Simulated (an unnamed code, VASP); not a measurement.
# Cross-check of GdZn between VASP and the unnamed code, part 2 of 2

Aim: how closely do two programs agree when they are given the same cell, functional and k mesh? The cell is taken from a series of VASP runs on this material, whose earlier steps may have relaxed, scaled or displaced it; both programs get it as it stands.

VASP 6.6.1 and the unnamed code.

So far: Set-up; the unnamed code: relaxation of cell and atoms, PBEsol.

**3. VASP: relaxation of cell and atoms, PBEsol**

Level of this step: PBEsol, spin-polarised from a ferromagnetic start (one magnetic atom a cell); plane waves and PAW (Gd, Zn) (VASP).

The same cell, functional, mesh and smearing now go to VASP, with its own data sets and cutoff.

Lines of VASP's logs that name or quote its potential files are left out.

The input, INCAR:

```
SYSTEM = GdZn
PREC = Accurate
ENCUT = 450
EDIFF = 1E-06
NELM = 150
ISMEAR = 1
SIGMA = 0.15
LREAL = .FALSE.
ALGO = Normal
GGA = PS
NBANDS = 27
ISPIN = 2
MAGMOM = 7 0
LASPH = .TRUE.
LMAXMIX = 6
AMIX = 0.2
BMIX = 1E-04
AMIX_MAG = 0.8
BMIX_MAG = 1E-04
LORBIT = 11
LWAVE = .FALSE.
LCHARG = .FALSE.
KPAR = 4
IBRION = 2
NSW = 50
ISIF = 3
EDIFFG = -0.006
```

The input, POSCAR:

```
GdZn
1.0
    3.5357627644      0.0000000000      0.0000000000
    0.0000000000      3.5357627644      0.0000000000
    0.0000000000      0.0000000000      3.5357627644
Gd Zn
1 1
Direct
    0.0000000000      0.0000000000      0.0000000000
    0.5000000000      0.5000000000      0.5000000000
```

The input, KPOINTS:

```
Automatic mesh
0
Gamma
12 12 12
0 0 0
```

The projector-augmented-wave data sets are Gd and Zn (PBE family, release 64).

On the command line:

```sh
> mpirun -np 4 vasp_std
```

Numbers of over 12 decimals in the logs are rounded to 6 here.

The log of the run:

```text
[banner, memory and clock lines left out]
running    4 mpi-ranks, on    1 nodes
 distrk:  each k-point on    1 cores,    4 groups
 distr:  one band on    1 cores,    1 groups

 POSCAR found type information on POSCAR GdZn
 POSCAR found :  2 types and       2 ions
|                                                                             |
|               ----> ADVICE to this user running VASP <----                  |
|                                                                             |
|     You enforced a specific xc type in the INCAR file but a different       |
|     [... a line on the potential file left out ...]
|     I HOPE YOU KNOW WHAT YOU ARE DOING!                                     |
|                                                                             |

 LDA part: xc-table for (Slater+PW92), standard interpolation
 POSCAR, INCAR and KPOINTS ok, starting setup
 FFT: planning ... GRIDC
 FFT: planning ... GRID_SOFT
 FFT: planning ... GRID
 WAVECAR not read
 entering main loop
       N       E                     dE             d eps       ncg     rms          rms(c)
DAV:   1     0.162483332920E+03    0.16248E+03   -0.10229E+04 12329   0.492E+03
DAV:   2     0.125371202425E+02   -0.14995E+03   -0.12838E+03 11338   0.367E+02
DAV:   3    -0.955383655591E+01   -0.22091E+02   -0.21443E+02 12588   0.119E+02
DAV:   4    -0.123811788157E+02   -0.28273E+01   -0.28064E+01 17779   0.300E+01
DAV:   5    -0.125108127449E+02   -0.12963E+00   -0.12947E+00 15708   0.791E+00    0.423E+01
DAV:   6    -0.140917382127E+02   -0.15809E+01   -0.37742E+00 12357   0.605E+01    0.301E+01
DAV:   7    -0.143178419626E+02   -0.22610E+00   -0.71936E-01 15968   0.145E+01    0.323E+01
DAV:   8    -0.143220154136E+02   -0.41735E-02   -0.38416E-02 12412   0.103E+00    0.340E+01
DAV:   9    -0.143157740668E+02    0.62413E-02   -0.77490E-03 15448   0.892E-01    0.240E+01
DAV:  10    -0.143126890523E+02    0.30850E-02   -0.10211E-02 12712   0.147E+00    0.136E+01
DAV:  11    -0.143103612497E+02    0.23278E-02   -0.13679E-02 14688   0.145E+00    0.635E+00
DAV:  12    -0.143137818217E+02   -0.34206E-02   -0.76549E-03 13261   0.134E+00    0.273E+00
DAV:  13    -0.143136812528E+02    0.10057E-03   -0.59902E-04 14712   0.219E-01    0.884E-01
DAV:  14    -0.143136890388E+02   -0.77860E-05   -0.74425E-05 15525   0.834E-02    0.173E-01
DAV:  15    -0.143137002317E+02   -0.11193E-04   -0.13241E-05 13045   0.348E-02    0.955E-02
DAV:  16    -0.143136999657E+02    0.26596E-06   -0.10974E-06  9307   0.899E-03
   1 F= -.14313700E+02 E0= -.14313317E+02  d E =-.143137E+02  mag=     7.4449
[...]
2 F= -.14313740E+02 E0= -.14313349E+02  d E =-.399483E-04  mag=     7.4475
[...]
3 F= -.14313762E+02 E0= -.14313374E+02  d E =-.617247E-04  mag=     7.4445
 curvature:  -0.12 expect dE=-0.477E-04 dE for cont linesearch -0.477E-04
 ZBRENT: interpolating
 opt :   0.4166  next Energy=   -14.313798 (dE=-0.985E-04)
 bond charge predicted
       N       E                     dE             d eps       ncg     rms          rms(c)
DAV:   1    -0.143145693647E+02   -0.80812E-03   -0.52566E-03 12951   0.136E+00    0.126E+00
DAV:   2    -0.143138977689E+02    0.67160E-03   -0.15498E-03 11895   0.111E+00    0.378E-01
DAV:   3    -0.143138358942E+02    0.61875E-04   -0.15453E-04 15740   0.179E-01    0.271E-01
DAV:   4    -0.143138088318E+02    0.27062E-04   -0.22870E-05 15930   0.839E-02    0.439E-02
DAV:   5    -0.143137961770E+02    0.12655E-04   -0.14174E-05 16659   0.567E-02    0.102E-01
DAV:   6    -0.143137906338E+02    0.55432E-05   -0.57510E-06 12644   0.196E-02    0.862E-02
DAV:   7    -0.143137904194E+02    0.21440E-06   -0.11484E-06  7764   0.617E-03
   4 F= -.14313790E+02 E0= -.14313403E+02  d E =-.904537E-04  mag=     7.4463
 curvature:  -0.09 expect dE=-0.397E-07 dE for cont linesearch -0.397E-07
 trial: gam=-0.02915 g(F)=  0.108E-65 g(S)=  0.421E-06 ort = 0.140E-04 (trialstep = 0.883E+00)
 search vector abs. value=  0.480E-09
 reached required accuracy - stopping structural energy minimisation
```

OUTCAR, selected parts (step 3):

```text
ion  position               nearest neighbor table
   1  0.000  0.000  0.000-   2 3.06   2 3.06   2 3.06   2 3.06   2 3.06   2 3.06   2 3.06   2 3.06

  LATTYP: Found a simple cubic cell.
 ALAT       =     3.5357627644

 Subroutine GETGRP returns: Found 48 space group operations
 (whereof 48 operations were pure point group operations)

The static configuration has the point symmetry O_h .

 Found     84 irreducible k-points:

   k-points           NKPTS =     84   k-points in BZ     NKDIM =     84   number of bands    NBANDS=     27

   dimension x,y,z NGX =    24 NGY =   24 NGZ =   24
   dimension x,y,z NGXF=    48 NGYF=   48 NGZF=   48

   ENCUT  =  450.0 eV  33.07 Ry    5.75 a.u.   6.12  6.12  6.12*2*pi/ulx,y,z

   NELECT =      30.0000    total number of electrons

 k-points in reciprocal lattice and weights: Automatic mesh
   0.00000000  0.00000000  0.00000000       0.001
   0.08333333  0.00000000  0.00000000       0.003
   0.16666667  0.00000000  0.00000000       0.003
   0.25000000  0.00000000  0.00000000       0.003
   0.33333333  0.00000000  0.00000000       0.003
   0.41666667  0.00000000  0.00000000       0.003
   0.50000000  0.00000000  0.00000000       0.002
   0.08333333  0.08333333  0.00000000       0.007
   0.16666667  0.08333333  0.00000000       0.014
[...]
0.50000000  0.50000000  0.41666667       0.003
   0.50000000  0.50000000  0.50000000       0.001

 average (electrostatic) potential at core
       1 -42.2361       2 -36.0312

 E-fermi :   3.1092

 spin component 1
 k-point     1 :       0.0000    0.0000    0.0000
  band No.  band energies     occupation
    ...
     15      -1.3849      1.00000
     16      -1.3849      1.00000
     17      -1.3434      1.00000
     18       2.5867      1.00000
     19       2.5867      1.00000
     20       7.6657      0.00000
     21       7.6657      0.00000
     22       7.6657      0.00000
     23       8.2008      0.00000
     24       8.2008      0.00000
    ...

 k-point     2 :       0.0833    0.0000    0.0000
  band No.  band energies     occupation
    ...
     15      -1.3814      1.00000
     16      -1.3814      1.00000
     17      -1.3428      1.00000
     18       2.6077      1.00001
     19       2.6123      1.00001
     20       6.9241      0.00000
     21       6.9241      0.00000
     22       7.6758      0.00000
     23       7.7953      0.00000
     24       8.9989      0.00000
    ...

 k-point     3 :       0.1667    0.0000    0.0000
  band No.  band energies     occupation
    ...
     15      -1.3700      1.00000
     16      -1.3700      1.00000
     17      -1.3411      1.00000
     18       2.5527      1.00000
     19       2.6847      1.00023
     20       6.0663     -0.00000
     21       6.0663     -0.00000
     22       7.1761      0.00000
     23       7.7036      0.00000
     24      10.0355      0.00000
    ...

 k-point     4 :       0.2500    0.0000    0.0000
  band No.  band energies     occupation
    ...
     15      -1.3526      1.00000
     16      -1.3526      1.00000
     17      -1.3385      1.00000
     18       2.1488      1.00000
     19       2.7899      1.00517
     20       5.3391     -0.00000
     21       5.3391     -0.00000
     22       7.0828      0.00000
     23       7.7422      0.00000
     24      11.0936      0.00000
    ...

 k-point     5 :       0.3333    0.0000    0.0000
  band No.  band energies     occupation
    ...
     15      -1.3360      1.00000
     16      -1.3341      1.00000
     17      -1.3341      1.00000
     18       1.3425      1.00000
     19       2.9034      1.03276
     20       4.7881     -0.00000
     21       4.7881     -0.00000
     22       7.6812      0.00000
     23       7.7818      0.00000
     24      11.8268      0.00000
    ...

 k-point     6 :       0.4167    0.0000    0.0000
  band No.  band energies     occupation
    ...
     15      -1.3341      1.00000
     16      -1.3197      1.00000
     17      -1.3197      1.00000
     18       0.3529      1.00000
     19       2.9927      0.98387
     20       4.4441     -0.00000
     21       4.4441     -0.00000
     22       7.8114      0.00000
     23       8.6366      0.00000
     24      11.3002      0.00000
    ...

  Total       -0.0024120     -0.0024120     -0.0024120      0.0000000     -0.0000000      0.0000000
  in kB       -0.0876372     -0.0876372     -0.0876372      0.0000000     -0.0000000      0.0000000
  external PRESSURE =      -0.0876372 kB  Pullay stress =       0.0000000 kB

  energy-cutoff  :      450.00
  volume of cell :       44.10
      direct lattice vectors                 reciprocal lattice vectors
     3.532910978  0.000000000  0.000000000     0.283052702 -0.000000000  0.000000000
     0.000000000  3.532910978 -0.000000000     0.000000000  0.283052702 -0.000000000
    -0.000000000  0.000000000  3.532910978    -0.000000000  0.000000000  0.283052702

 POSITION                                       TOTAL-FORCE (eV/Angst)
 -----------------------------------------------------------------------------------
      0.00000      0.00000      0.00000        -0.000000     -0.000000      0.000000
      1.76646      1.76646      1.76646         0.000000      0.000000      0.000000
 -----------------------------------------------------------------------------------
    total drift:                                0.000000      0.000000     -0.000000

  FREE ENERGIE OF THE ION-ELECTRON SYSTEM (eV)
  ---------------------------------------------------
  free  energy   TOTEN  =       -14.3137904194 eV

  energy  without entropy=      -14.3126275117  energy(sigma->0) =      -14.31340278

 reached required accuracy - stopping structural energy minimisation

 total charge
# of ion       s       p       d       f       tot
--------------------------------------------------
    1        2.052   5.570   0.593   6.996  15.211
    2        0.698   0.423   9.688   0.000  10.809
--------------------------------------------------
tot          2.750   5.993  10.280   6.996  26.020

 magnetization (x)
# of ion       s       p       d       f       tot
--------------------------------------------------
    1        0.002  -0.057   0.196   6.792   6.933
    2       -0.024   0.021   0.013   0.000   0.010
--------------------------------------------------
tot         -0.022  -0.036   0.209   6.792   6.943

[... 6 further parts left out ...]
```

The cell holds one magnetic atom, so no antiferromagnetic order fits into it. Without U or exact exchange, f electrons of an open shell come out too delocalised.

**4. Differences**

Known differences besides the potentials themselves: both relaxations stop at a tolerance, which leaves soft axes loose, and VASP keeps its plane-wave basis; the cutoff is 420 eV in the unnamed code and 450 eV in VASP; the unnamed code makes its cores anew for this functional, VASP keeps those of its PBE data sets; the unnamed code adds a Pulay correction to the stress that steers its cell, VASP none; site moments are counted in spheres of each program's own size. Total energies have different zeros and are not compared.

Both answers:

| quantity | unnamed code | VASP | difference |
| --- | --- | --- | --- |
| volume (Å³) | 44.20 | 44.10 | +0.24 % |
| edge a after relaxation, in the typed setting (Å) | 3.536 | 3.533 | +0.08 % |
| total moment (μB) | 7.45 | 7.45 | 0.00 |
| moment on Gd1 (μB) | 7.12 | 6.93 | +0.19 |

VASP's last cycles still show a density residual of 9e-03, so its state may not be settled. The walks stopped with 0.01 GPa left in the unnamed code and -0.01 GPa in VASP; each walk ends within a tolerance, so the volume difference is uncertain by about these residues over the bulk modulus, most in soft cells.

**5. VASP: relaxation of cell and atoms, r2SCAN with rVV10**

The relaxed volume is the usual yardstick between codes: its relative difference is about their pressure difference at one cell divided by the bulk modulus. The cell compared in this pair holds 45.20 Å³, against 44.20 Å³ for the pair before.

INCAR: that of step 3 with these lines changed.

```diff
@@ -9,3 +9,8 @@
 ALGO = Normal
-GGA = PS
+METAGGA = R2SCAN
+LUSE_VDW = .TRUE.
+IVDW_NL = 2
+BPARAM = 11.95
+CPARAM = 0.0093
+LASPH = .TRUE.
 NBANDS = 27
@@ -13,3 +18,2 @@
 MAGMOM = 7 0
-LASPH = .TRUE.
 LMAXMIX = 6
```

The input, POSCAR:

```
GdZn
1.0
    3.5621787574      0.0000000000      0.0000000000
    0.0000000000      3.5621787574      0.0000000000
    0.0000000000      0.0000000000      3.5621787574
Gd Zn
1 1
Direct
    0.0000000000      0.0000000000      0.0000000000
    0.5000000000      0.5000000000      0.5000000000
```

KPOINTS is that of step 3.

On the command line:

```sh
> mpirun -np 4 vasp_std
```

The log of the run:

```text
[banner, memory and clock lines left out]
running    4 mpi-ranks, on    1 nodes
[...]
|                                                                             |
|               ----> ADVICE to this user running VASP <----                  |
|                                                                             |
|     You have switched on vdW-DFT.                                           |
|     This routine was written and supplied by Jiri Klimes. We recommend      |
|     that you carefully read and cite the following publications:            |
|       J. Klimes, D.R. Bowler, A. Michelides                                 |
|          J. Phys.: Cond Matt. 22 022201 (2010)                              |
|       J. Klimes, D.R. Bowler, A. Michelides                                 |
|          Phys. Rev. B. 83, 195131 (2011)                                    |
|     and references therein.                                                 |
|                                                                             |

[...]
Total rVV10 correction in eV:      0.8309049    31.3692105
DAV:  10    -0.498400246294E+02    0.57732E-02   -0.21447E-02 14056   0.173E+00    0.781E+00
Total rVV10 correction in eV:      0.8312014    31.3692105
Total rVV10 correction in eV:      0.8312014    31.3692105
Total rVV10 correction in eV:      0.8312014    31.3692105
Total rVV10 correction in eV:      0.8312014    31.3692105
DAV:  11    -0.498425090945E+02   -0.24845E-02   -0.66782E-03 14712   0.585E-01    0.314E+00
Total rVV10 correction in eV:      0.8309988    31.3692105
[...]
Total rVV10 correction in eV:      0.8301680    31.3692109
Total rVV10 correction in eV:      0.8301773    31.3692109
Total rVV10 correction in eV:      0.8301773    31.3692109
Total rVV10 correction in eV:      0.8301773    31.3692109
Total rVV10 correction in eV:      0.8301773    31.3692109
   2 F= -.49843085E+02 E0= -.49843236E+02  d E =-.968509E-04  mag=     7.7461
[... from here on, the cycles between the ionic steps are left out ...]
   3 F= -.49843097E+02 E0= -.49843249E+02  d E =-.109072E-03  mag=     7.7458
   4 F= -.49843036E+02 E0= -.49843186E+02  d E =-.485939E-04  mag=     7.7457
   5 F= -.49843073E+02 E0= -.49843224E+02  d E =-.852611E-04  mag=     7.7458
[...]
reached required accuracy - stopping structural energy minimisation
```

OUTCAR, selected parts (step 5):

```text
  Total       -0.0092420     -0.0092420     -0.0092420      0.0000000      0.0000000      0.0000000
  in kB       -0.3282244     -0.3282244     -0.3282244      0.0000000      0.0000000      0.0000000
  external PRESSURE =      -0.3282244 kB  Pullay stress =       0.0000000 kB

 POSITION                                       TOTAL-FORCE (eV/Angst)
 -----------------------------------------------------------------------------------
      0.00000      0.00000      0.00000         0.000000     -0.000000      0.000000
      1.77994      1.77994      1.77994        -0.000000      0.000000      0.000000
 -----------------------------------------------------------------------------------
    total drift:                               -0.000000      0.000000      0.000000

  FREE ENERGIE OF THE ION-ELECTRON SYSTEM (eV)
  ---------------------------------------------------
  free  energy   TOTEN  =       -49.8430730827 eV

  energy  without entropy=      -49.8435246190  energy(sigma->0) =      -49.84322359

 magnetization (x)
# of ion       s       p       d       f       tot
--------------------------------------------------
    1       -0.002  -0.109   0.245   6.876   7.010
    2       -0.034   0.035   0.016   0.000   0.017
--------------------------------------------------
tot         -0.036  -0.075   0.262   6.876   7.027

[... 2 parts as in an earlier step ...]

[... 2 further parts left out ...]
[key lines of the parts left out:]
E-fermi :   3.0666
```

SCAN-type functionals tend to overstate the moments of itinerant magnets.

**6. The unnamed code: relaxation of cell and atoms, r2SCAN with rVV10**

The same cell, functional, mesh and smearing now go to the unnamed code, which takes its cutoff from its data sets.

The cell is taken from a series of VASP runs on this material, whose earlier steps may have relaxed, scaled or displaced it; both programs get it as it stands.

The input, input.yaml:

```yaml
crystal:
  lattice:
    - [3.5621787574, 0.0, 0.0]
    - [0.0, 3.5621787574, 0.0]
    - [0.0, 0.0, 3.5621787574]
  atoms:
    - { symbol: Gd, position: [0.0, 0.0, 0.0], spin: 7.0 }
    - { symbol: Zn, position: [0.5, 0.5, 0.5] }
hamiltonian:
  xc: r2scan
  pseudopotentials: { kind: paw }
  dispersion: rvv10
magnetization:
  spin_polarized: true
kpoints:
  mp_grid: { grid: [12, 12, 12] }
scf:
  occupations: { method: methfessel_paxton, width: 0.15 }
relax:
  f_tol: 0.01
  max_steps: 60
  cell: { stress_tol: 0.05 }
output:
  forces: true
  stress: true
```

On the command line:

```sh
> dft run input.yaml --threads 4 --pin off --max-ram 9216MiB --backend cpu --events-out ev --progress --plain --runs-dir out
```

The log of the run:

```text
[...]
Crystal: 2 atoms, lattice volume = 45.201 Å³
Basis set: ecut = 500 eV, 1189 PW (Γ), exchange–correlation on 120×120×120 points (64 copies of the dense FFT grid, shifted against one another)
Bands: 23, of which v1, the nominal top of the filled ones, is band 15 counted from 1 (14 counted from 0)
Symmetry: 48 space group operations
[...]
0.000000      -0.028469       0.000000
        0.000000       0.000000      -0.028469
  P = ⅓ Tr σ = -0.0285 GPa (-0.285 kbar)
--- Relaxed structure (2 steps of the walk, 2 accepted, 1 SCFs on fresh bases) ---
[...]
cell:  # Å, volume = 45.2691 Å³
    - [3.563970, 0, 0.0]
    - [0, 3.563970, 0.0]
    - [0.0, 0.0, 3.563970]
  atoms:
    - { symbol: Gd, position: [0, 0, 0] }
    - { symbol: Zn, position: [0.5, 0.5, 0.5] }
[key lines of the parts left out:]
SCF converged after 6 iterations
Magnetization: 7.7614 μB (18.8807 up, 11.1193 down)
Free energy (F): -12669.013163 eV
Fermi energy:    12.494675 eV
```

Wall time 22 s (4 threads of Arm Neoverse V1, shared host); peak memory 0.66 GiB.

**7. Comparison**

What differs besides the data sets and the points named for the pairs above, as far as they apply: VASP keeps PBE cores, the unnamed code makes them for the functional; the cutoff is 500 eV in the unnamed code and 450 eV in VASP. Total energies have different zeros and are not compared.

The two programs side by side:

| quantity | unnamed code | VASP | difference |
| --- | --- | --- | --- |
| volume (Å³) | 45.27 | 45.11 | +0.35 % |
| edge a after relaxation, in the typed setting (Å) | 3.564 | 3.560 | +0.12 % |
| total moment (μB) | 7.76 | 7.75 | +0.02 |
| moment on Gd1 (μB) | 7.30 | 7.01 | +0.29 |

VASP's last cycles still show a density residual of 4e-03, so its state may not be settled. The walks stopped with -0.03 GPa left in the unnamed code and -0.03 GPa in VASP; each walk ends within a tolerance, so the volume difference is uncertain by about these residues over the bulk modulus, most in soft cells.

**8. Results**

- difference in volume (relaxation of cell and atoms, PBEsol): 0.24 %
- difference in volume (relaxation of cell and atoms, r2SCAN with rVV10): 0.35 %

What this shows: The difference in volume is 0.35 % (relaxation of cell and atoms, r2SCAN with rVV10), within the 1.2 % picked in this series as the mark of a large difference, as far as the stopping tolerances let one tell. How closely two codes agree says nothing of how well the functional describes the real material.

[Lines on the potential files, build, host, timing and source positions are cut from VASP's logs without a mark.]

[Logs are printed without paths, hosts, clocks, repeated set-up lines and the standing remarks that a program may print on its own settings, such as how far it seeks lower states.]

[Hosts, paths, dates, database ids (printed as entryN), source tags and the programs' standing remarks are cut or masked in the printed files.]
